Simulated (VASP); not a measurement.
# OsCl4 (Cmmm) in VASP: single point with r2SCAN+U

Aim: the single point of OsCl4 with r2SCAN+U.

Program: VASP 6.6.1. These are calculated values, not measurements. Logs are shortened: lines on timing, memory, paths and dates and some standing lists are left out, and cuts for length are marked.

## Step 1: The cell of the first run

It takes space group Cmmm (No. 65, orthorhombic). The conventional cell has a = 7.929 Å, b = 8.326 Å, c = 3.560 Å, α = 90.00°, β = 90.00°, γ = 90.00°. Within 3.0 Å of Os (site symmetry mmm) lie 6 Cl at 2.26 to 2.38 Å. Cl (site symmetry m2m) has 2 Os at 2.38 Å and 5 Cl at 3.15 to 3.28 Å within 3.3 Å. Within 3.0 Å of Cl (site symmetry 2mm) lie 1 Os at 2.26 Å.

## Step 2: Single point, r2SCAN+U, collinear spin

POSCAR

```
OsCl4
1.0
    3.9645000000     -4.1630000000      0.0000000000
    3.9645000000      4.1630000000      0.0000000000
    0.0000000000      0.0000000000      3.5600000000
Os Cl
1 4
Direct
    0.0000000000      0.0000000000      0.0000000000
    0.8106000000      0.1894000000      0.5000000000
    0.1894000000      0.8106000000      0.5000000000
    0.2852000000      0.2852000000      0.0000000000
    0.7148000000      0.7148000000      0.0000000000
```

INCAR.step1

```
ALGO     = Normal         # electronic algorithm
EDIFF    = 1E-4           # SCF threshold, eV
ENCUT    = 520            # plane-wave cutoff, eV
GGA      = PE             # functional
ISMEAR   = 0              # smearing method
ISPIN    = 2              # spin polarisation
LASPH    = T              # aspherical terms in the spheres
LCHARG   = F              # write CHGCAR
LDAU     = T              # DFT+U
LDAUJ    = 0.7 0        
LDAUL    = 2 -1           # shell
LDAUTYPE = 1            
LDAUU    = 3 0            # U, eV
LMAXMIX  = 4              # l up to which the mixer works
LREAL    = F              # projectors in reciprocal space
LWAVE    = T              # write WAVECAR
MAGMOM   = 4 0 0 0 0      # initial moments
NBANDS   = 30             # bands
NELM     = 150            # most SCF steps
PREC     = Accurate       # precision mode
SIGMA    = 0.05           # smearing width, eV
```

INCAR.step2

```
ALGO     = Normal         # electronic algorithm
EDIFF    = 1E-6           # SCF threshold, eV
ENCUT    = 520            # plane-wave cutoff, eV
ISIF     = 2              # what is computed and relaxed
ISMEAR   = 0              # smearing method
ISPIN    = 2              # spin polarisation
ISTART   = 1            
LASPH    = T              # aspherical terms in the spheres
LCHARG   = T              # write CHGCAR
LDAU     = T              # DFT+U
LDAUJ    = 0.7 0        
LDAUL    = 2 -1           # shell
LDAUPRINT= 1            
LDAUTYPE = 1            
LDAUU    = 3 0            # U, eV
LELF     = T              # ELF
LMAXMIX  = 4              # l up to which the mixer works
LMIXTAU  = T            
LORBIT   = 11             # projections on sites
LREAL    = F              # projectors in reciprocal space
LVHAR    = T            
LWAVE    = F              # write WAVECAR
MAGMOM   = 4 0 0 0 0      # initial moments
METAGGA  = R2SCAN         # meta-GGA
NBANDS   = 30             # bands
NELM     = 150            # most SCF steps
PREC     = Accurate       # precision mode
SIGMA    = 0.05           # smearing width, eV
```

KPOINTS

```
k-points
0
Gamma
  4 4 5
```

Potentials or basis: VASP PAW PBE potentials, release 64 (Os, Cl).

Started as:

```bash
$ cat potpaw_PBE.64/Os/POTCAR potpaw_PBE.64/Cl/POTCAR > POTCAR
$ cp INCAR.step1 INCAR
$ mpirun -np 1 vasp_std > vasp.out
$ cp INCAR.step2 INCAR
$ mpirun -np 1 vasp_std > vasp.out
```

OUTCAR:

```text
EDIFF = 1E-6
   ENCUT = 520
   ISIF = 2
   ISMEAR = 0
   ISPIN = 2
   ISTART = 1
   LASPH = T
   LORBIT = 11
   LREAL = F
   METAGGA = R2SCAN
   NELM = 150
   PREC = Accurate

 ion  position               nearest neighbor table
   1  0.000  0.000  0.000-   4 2.26   5 2.26   2 2.38   3 2.38   2 2.38   3 2.38
   2  0.811  0.189  0.500-   1 2.38   1 2.38
   3  0.189  0.811  0.500-   1 2.38   1 2.38
   4  0.285  0.285  0.000-   1 2.26
   5  0.715  0.715  0.000-   1 2.26

  LATTYP: Found a base centered orthorhombic cell.
 ALAT       =     7.9290000000
 B/A-ratio  =     1.0500693656
 C/A-ratio  =     0.4489847396

  Lattice vectors:

 A1 = (   3.9645000000,  -4.1630000000,   0.0000000000)
 A2 = (   3.9645000000,   4.1630000000,   0.0000000000)
 A3 = (   0.0000000000,   0.0000000000,   3.5600000000)

Analysis of symmetry for initial positions (statically):
=====================================================================
 Subroutine PRICEL returns:
 Original cell was already a primitive cell.

 Routine SETGRP: Setting up the symmetry group for a
 base centered orthorhombic supercell.

 Subroutine GETGRP returns: Found  8 space group operations
 (whereof  8 operations were pure point group operations)
 out of a pool of  8 trial point group operations.

The static configuration has the point symmetry D_2h.

Analysis of symmetry for dynamics (positions and initial velocities):
=====================================================================
 Subroutine PRICEL returns:
 Original cell was already a primitive cell.

 Routine SETGRP: Setting up the symmetry group for a
 base centered orthorhombic supercell.

 Subroutine GETGRP returns: Found  8 space group operations
 (whereof  8 operations were pure point group operations)
 out of a pool of  8 trial point group operations.

The dynamic configuration has the point symmetry D_2h.

Analysis of structural, dynamic, and magnetic symmetry:
=====================================================================
 Subroutine PRICEL returns:
 Original cell was already a primitive cell.

 Routine SETGRP: Setting up the symmetry group for a
 base centered orthorhombic supercell.

 Subroutine GETGRP returns: Found  8 space group operations
 (whereof  8 operations were pure point group operations)
 out of a pool of  8 trial point group operations.

The overall configuration has the point symmetry D_2h.

 Subroutine INISYM returns: Found  8 space group operations
 (whereof  8 operations are pure point group operations),
 and found     1 'primitive' translations

----------------------------------------------------------------------------------------

                                     Primitive cell

  volume of cell :     117.5100

  direct lattice vectors                    reciprocal lattice vectors
     3.964500000 -4.163000000  0.000000000     0.126119309 -0.120105693  0.000000000
     3.964500000  4.163000000  0.000000000     0.126119309  0.120105693  0.000000000
     0.000000000  0.000000000  3.560000000     0.000000000  0.000000000  0.280898876

  length of vectors
     5.748724141  5.748724141  3.560000000     0.174159288  0.174159288  0.280898876

  position of ions in fractional coordinates (direct lattice)
     0.000000000  0.000000000  0.000000000
     0.810600000  0.189400000  0.500000000
     0.189400000  0.810600000  0.500000000
     0.285200000  0.285200000  0.000000000
     0.714800000  0.714800000  0.000000000

  ion indices of the primitive-cell ions
   primitive index   ion index
                 1           1
                 2           2
                 3           3
                 4           4
                 5           5

----------------------------------------------------------------------------------------

[... 76 lines left out ...]
   NELECT =      36.0000    total number of electrons
   NUPDOWN=      -1.0000    fix difference up-down
   EMIN   =  10.00;   EMAX   =-10.00  energy-range for DOS
   EFERMI =   0.00;   METHOD = LEGACY
   ISMEAR =     0;   SIGMA  =   0.05  broadening in eV -4-tet -1-fermi 0-gaus
   EFERMI_NEDOS =   21; number of points for ismear=-14 and -15
   IALGO  =     38    algorithm
   IMIX   =      4    mixing-type and parameters
     AMIX     =   0.40;   BMIX     =  1.00
     AMIX_MAG =   1.60;   BMIX_MAG =  1.00
  volume/ion in A,a.u.               =      23.50       158.60
  Fermi-wavevector in a.u.,A,eV,Ry     =   1.103614  2.085529 16.571419  1.217965
  Thomas-Fermi vector in A             =   2.240075
   LORBIT       =     11    0 simple, 1 ext, 2 COOP (PROOUT), +10 PAW based schemes
 LDA+U is selected, type is set to LDAUTYPE =  1
   angular momentum for each species LDAUL =     2   -1
   U (eV)           for each species LDAUU =   3.0  0.0
   J (eV)           for each species LDAUJ =   0.7  0.0
   METAGGA = R2SCAN    functional components
   LHFCALC =     F    Hartree Fock is set to
   AEXX    =    0.0000 exact exchange contribution
   IVDW    =     0    specifies the selected vdW correction
   LEPSILON=     F    determine dielectric tensor
   LRPA    =     F    only Hartree local field effects (RPA)
 spin polarized calculation
 Gauss-broadening in eV      SIGMA  =   0.05
  energy-cutoff  :      520.00
  volume of cell :      117.51
 maximum number of plane-waves:      3186
 NGX is ok and might be reduce to    48
   NGX = 21   NGY = 21   NGZ = 13

atom =   1  type =  1  l = 2

 onsite density matrix

spin component  1

  1.0454  0.0000 -0.0000  0.0000 -0.0000
  0.0000  0.3943  0.0000  0.0000  0.0000
 -0.0000  0.0000  0.8196  0.0000  0.1978
  0.0000  0.0000  0.0000  1.0475  0.0000
 -0.0000  0.0000  0.1978  0.0000  0.6183

spin component  2

  0.1863  0.0000  0.0000  0.0000  0.0000
  0.0000  0.3529  0.0000 -0.0000  0.0000
  0.0000  0.0000  0.8339  0.0000  0.1771
  0.0000 -0.0000  0.0000  0.2114  0.0000
  0.0000  0.0000  0.1771  0.0000  0.6747

 occupancies and eigenvectors

  o =  0.1863  v =  0.0000  0.0000  0.0000  0.0000  0.0000  1.0000  0.0000  0.0000  0.0000  0.0000      0.0000  0.0000  0.0000  0.0000  0.0000  0.0000  0.0000  0.0000  0.0000  0.0000
  o =  0.2114  v =  0.0000  0.0000  0.0000  0.0000  0.0000  0.0000 -0.0000  0.0000  1.0000 -0.0000      0.0000  0.0000  0.0000  0.0000  0.0000  0.0000  0.0000  0.0000  0.0000  0.0000
  o =  0.3529  v =  0.0000  0.0000  0.0000  0.0000  0.0000  0.0000 -1.0000  0.0000 -0.0000 -0.0000      0.0000  0.0000  0.0000  0.0000  0.0000  0.0000  0.0000  0.0000  0.0000  0.0000
  o =  0.3943  v =  0.0000 -1.0000 -0.0000  0.0000 -0.0000  0.0000  0.0000  0.0000  0.0000  0.0000      0.0000  0.0000  0.0000  0.0000  0.0000  0.0000  0.0000  0.0000  0.0000  0.0000
  o =  0.4971  v =  0.0000 -0.0000 -0.5227 -0.0000  0.8525  0.0000  0.0000  0.0000  0.0000  0.0000      0.0000  0.0000  0.0000  0.0000  0.0000  0.0000  0.0000  0.0000  0.0000  0.0000
  o =  0.5601  v =  0.0000  0.0000  0.0000  0.0000  0.0000  0.0000  0.0000  0.5431 -0.0000 -0.8396      0.0000  0.0000  0.0000  0.0000  0.0000  0.0000  0.0000  0.0000  0.0000  0.0000
  o =  0.9409  v =  0.0000 -0.0000  0.8525 -0.0000  0.5227  0.0000  0.0000  0.0000  0.0000  0.0000      0.0000  0.0000  0.0000  0.0000  0.0000  0.0000  0.0000  0.0000  0.0000  0.0000
  o =  0.9485  v =  0.0000  0.0000  0.0000  0.0000  0.0000  0.0000  0.0000  0.8396 -0.0000  0.5431      0.0000  0.0000  0.0000  0.0000  0.0000  0.0000  0.0000  0.0000  0.0000  0.0000
  o =  1.0454  v =  1.0000  0.0000  0.0000  0.0000  0.0000  0.0000  0.0000  0.0000  0.0000  0.0000      0.0000  0.0000  0.0000  0.0000  0.0000  0.0000  0.0000  0.0000  0.0000  0.0000
  o =  1.0475  v =  0.0000  0.0000 -0.0000  1.0000  0.0000  0.0000  0.0000  0.0000  0.0000  0.0000      0.0000  0.0000  0.0000  0.0000  0.0000  0.0000  0.0000  0.0000  0.0000  0.0000

 number of electron      36.0000002 magnetization       2.0000000

 Free energy of the ion-electron system (eV)
  ---------------------------------------------------
  ext. energy  EPLUGINS =         0.00000000
  ---------------------------------------------------
  free energy    TOTEN  =       -78.48314603 eV

  energy without entropy =      -78.48314603  energy(sigma->0) =      -78.48314603

 E-fermi :   1.3760     XC(G=0):  -9.5163

 val. band max:        1.1160768351   @ k =   0.0000   0.0000   0.0000
 cond. band min:       2.9522705813   @ k =   0.5000   0.5000   0.4000
 fundamental gap:      1.8361937462
 Fermi energy:         1.3760152068

 spin component 1

 k-point     1 :       0.0000    0.0000    0.0000
  band No.  band energies     occupation
      1     -15.3854      1.00000
      2     -14.2992      1.00000
      3     -13.7018      1.00000
      4     -13.3825      1.00000
      5      -5.1277      1.00000
      6      -4.7137      1.00000
[... 682 lines left out ...]
     29      13.4666      0.00000
     30      13.8373      0.00000
 Fermi energy:         1.3760152068

 spin component 2

 k-point     1 :       0.0000    0.0000    0.0000
  band No.  band energies     occupation
      1     -15.3290      1.00000
      2     -14.2639      1.00000
      3     -13.5718      1.00000
      4     -13.1465      1.00000
      5      -5.0087      1.00000
      6      -4.0293      1.00000
[... 682 lines left out ...]
     29      13.9967      0.00000
     30      14.2164      0.00000

------------------------ aborting loop because EDIFF is reached ----------------------------------------

  FORCE on cell =-STRESS in cart. coord.  units (eV):
  Direction    XX          YY          ZZ          XY          YZ          ZX
  --------------------------------------------------------------------------------------
  -------------------------------------------------------------------------------------
  Total        1.2453119      1.1104497      1.5791074      0.0000000      0.0000000      0.0000000
  in kB       16.9790698     15.1403063     21.5301679      0.0000000      0.0000000      0.0000000
  external PRESSURE =      17.8831813 kB  Pullay stress =       0.0000000 kB

 VOLUME and BASIS-vectors are now :
 -----------------------------------------------------------------------------
  energy-cutoff  :      520.00
  volume of cell :      117.51
      direct lattice vectors                 reciprocal lattice vectors
     3.964500000 -4.163000000  0.000000000     0.126119309 -0.120105693  0.000000000
     3.964500000  4.163000000  0.000000000     0.126119309  0.120105693  0.000000000
     0.000000000  0.000000000  3.560000000     0.000000000  0.000000000  0.280898876

 POSITION                                       TOTAL-FORCE (eV/Angst)
 -----------------------------------------------------------------------------------
      0.00000      0.00000      0.00000         0.000000     -0.000000     -0.000000
      3.96450     -2.58606      1.78000         0.000000      0.133473     -0.000000
      3.96450      2.58606      1.78000         0.000000     -0.133473      0.000000
      2.26135      0.00000      0.00000         0.134581     -0.000000     -0.000000
      5.66765      0.00000      0.00000        -0.134581     -0.000000      0.000000
 -----------------------------------------------------------------------------------
    total drift:                               -0.000000     -0.000000     -0.000000

  FREE ENERGIE OF THE ION-ELECTRON SYSTEM (eV)
  ---------------------------------------------------
  free  energy   TOTEN  =       -78.4831460283 eV

  energy  without entropy=      -78.4831460283  energy(sigma->0) =      -78.48314603

 total charge

# of ion       s       p       d       tot
------------------------------------------
    1        0.537   0.660   6.110   7.307
    2        1.616   3.511   0.000   5.127
    3        1.616   3.511   0.000   5.127
    4        1.616   3.528   0.000   5.144
    5        1.616   3.528   0.000   5.144
--------------------------------------------------
tot          7.002  14.737   6.110  27.849

 magnetization (x)

# of ion       s       p       d       tot
------------------------------------------
    1        0.018   0.005   1.651   1.674
    2        0.002   0.026   0.000   0.028
    3        0.002   0.026   0.000   0.028
    4        0.005   0.155   0.000   0.160
    5        0.005   0.155   0.000   0.160
--------------------------------------------------
tot          0.032   0.366   1.651   2.049
```

Wall time 6.9 min (1 thread of Intel Xeon Platinum 8259CL at 2.50GHz (Skylake/Cascade Lake), shared host); peak memory 0.37 GiB.

Results:

```
Free energy                                           : -78.4831 eV
Pressure                                              : 1.8 GPa
Largest force                                         : 0.135 eV/Å
Band gap on the k mesh                                : 1.84 eV (least direct gap 2.22 eV)
Net moment                                            : 2.00 μB per cell
Site moments                                          : Os +1.67; Cl +0.03, +0.16 (each value once) μB
Valence electrons inside the program's atomic spheres : Os 7.31; Cl 5.13, 5.14 (each value once)
```

Forces in eV/Å, atoms in the order of the input:
```
Os   0.000  0.000  0.000
Cl   0.000  0.133  0.000
Cl   0.000 -0.133  0.000
Cl   0.135  0.000  0.000
Cl  -0.135  0.000  0.000
```

Stress tensor (GPa, compression positive):
```
1.70 0.00 0.00
0.00 1.51 0.00
0.00 0.00 2.15
```

Eigenvalues of the final occupation matrices:
| site | spin | trace | eigenvalues |
| --- | --- | --- | --- |
| site 1 d | 1 | 3.93 | 0.39 0.50 0.94 1.05 1.05 |
| site 1 d | 2 | 2.26 | 0.19 0.21 0.35 0.56 0.95 |

Caveat: the PAW data sets were made with another functional, which shifts forces and pressure a little; spin-orbit coupling is left out, which moves the levels of the heavy elements; an odd mesh through Γ misses points on the zone boundary, where band edges can lie.
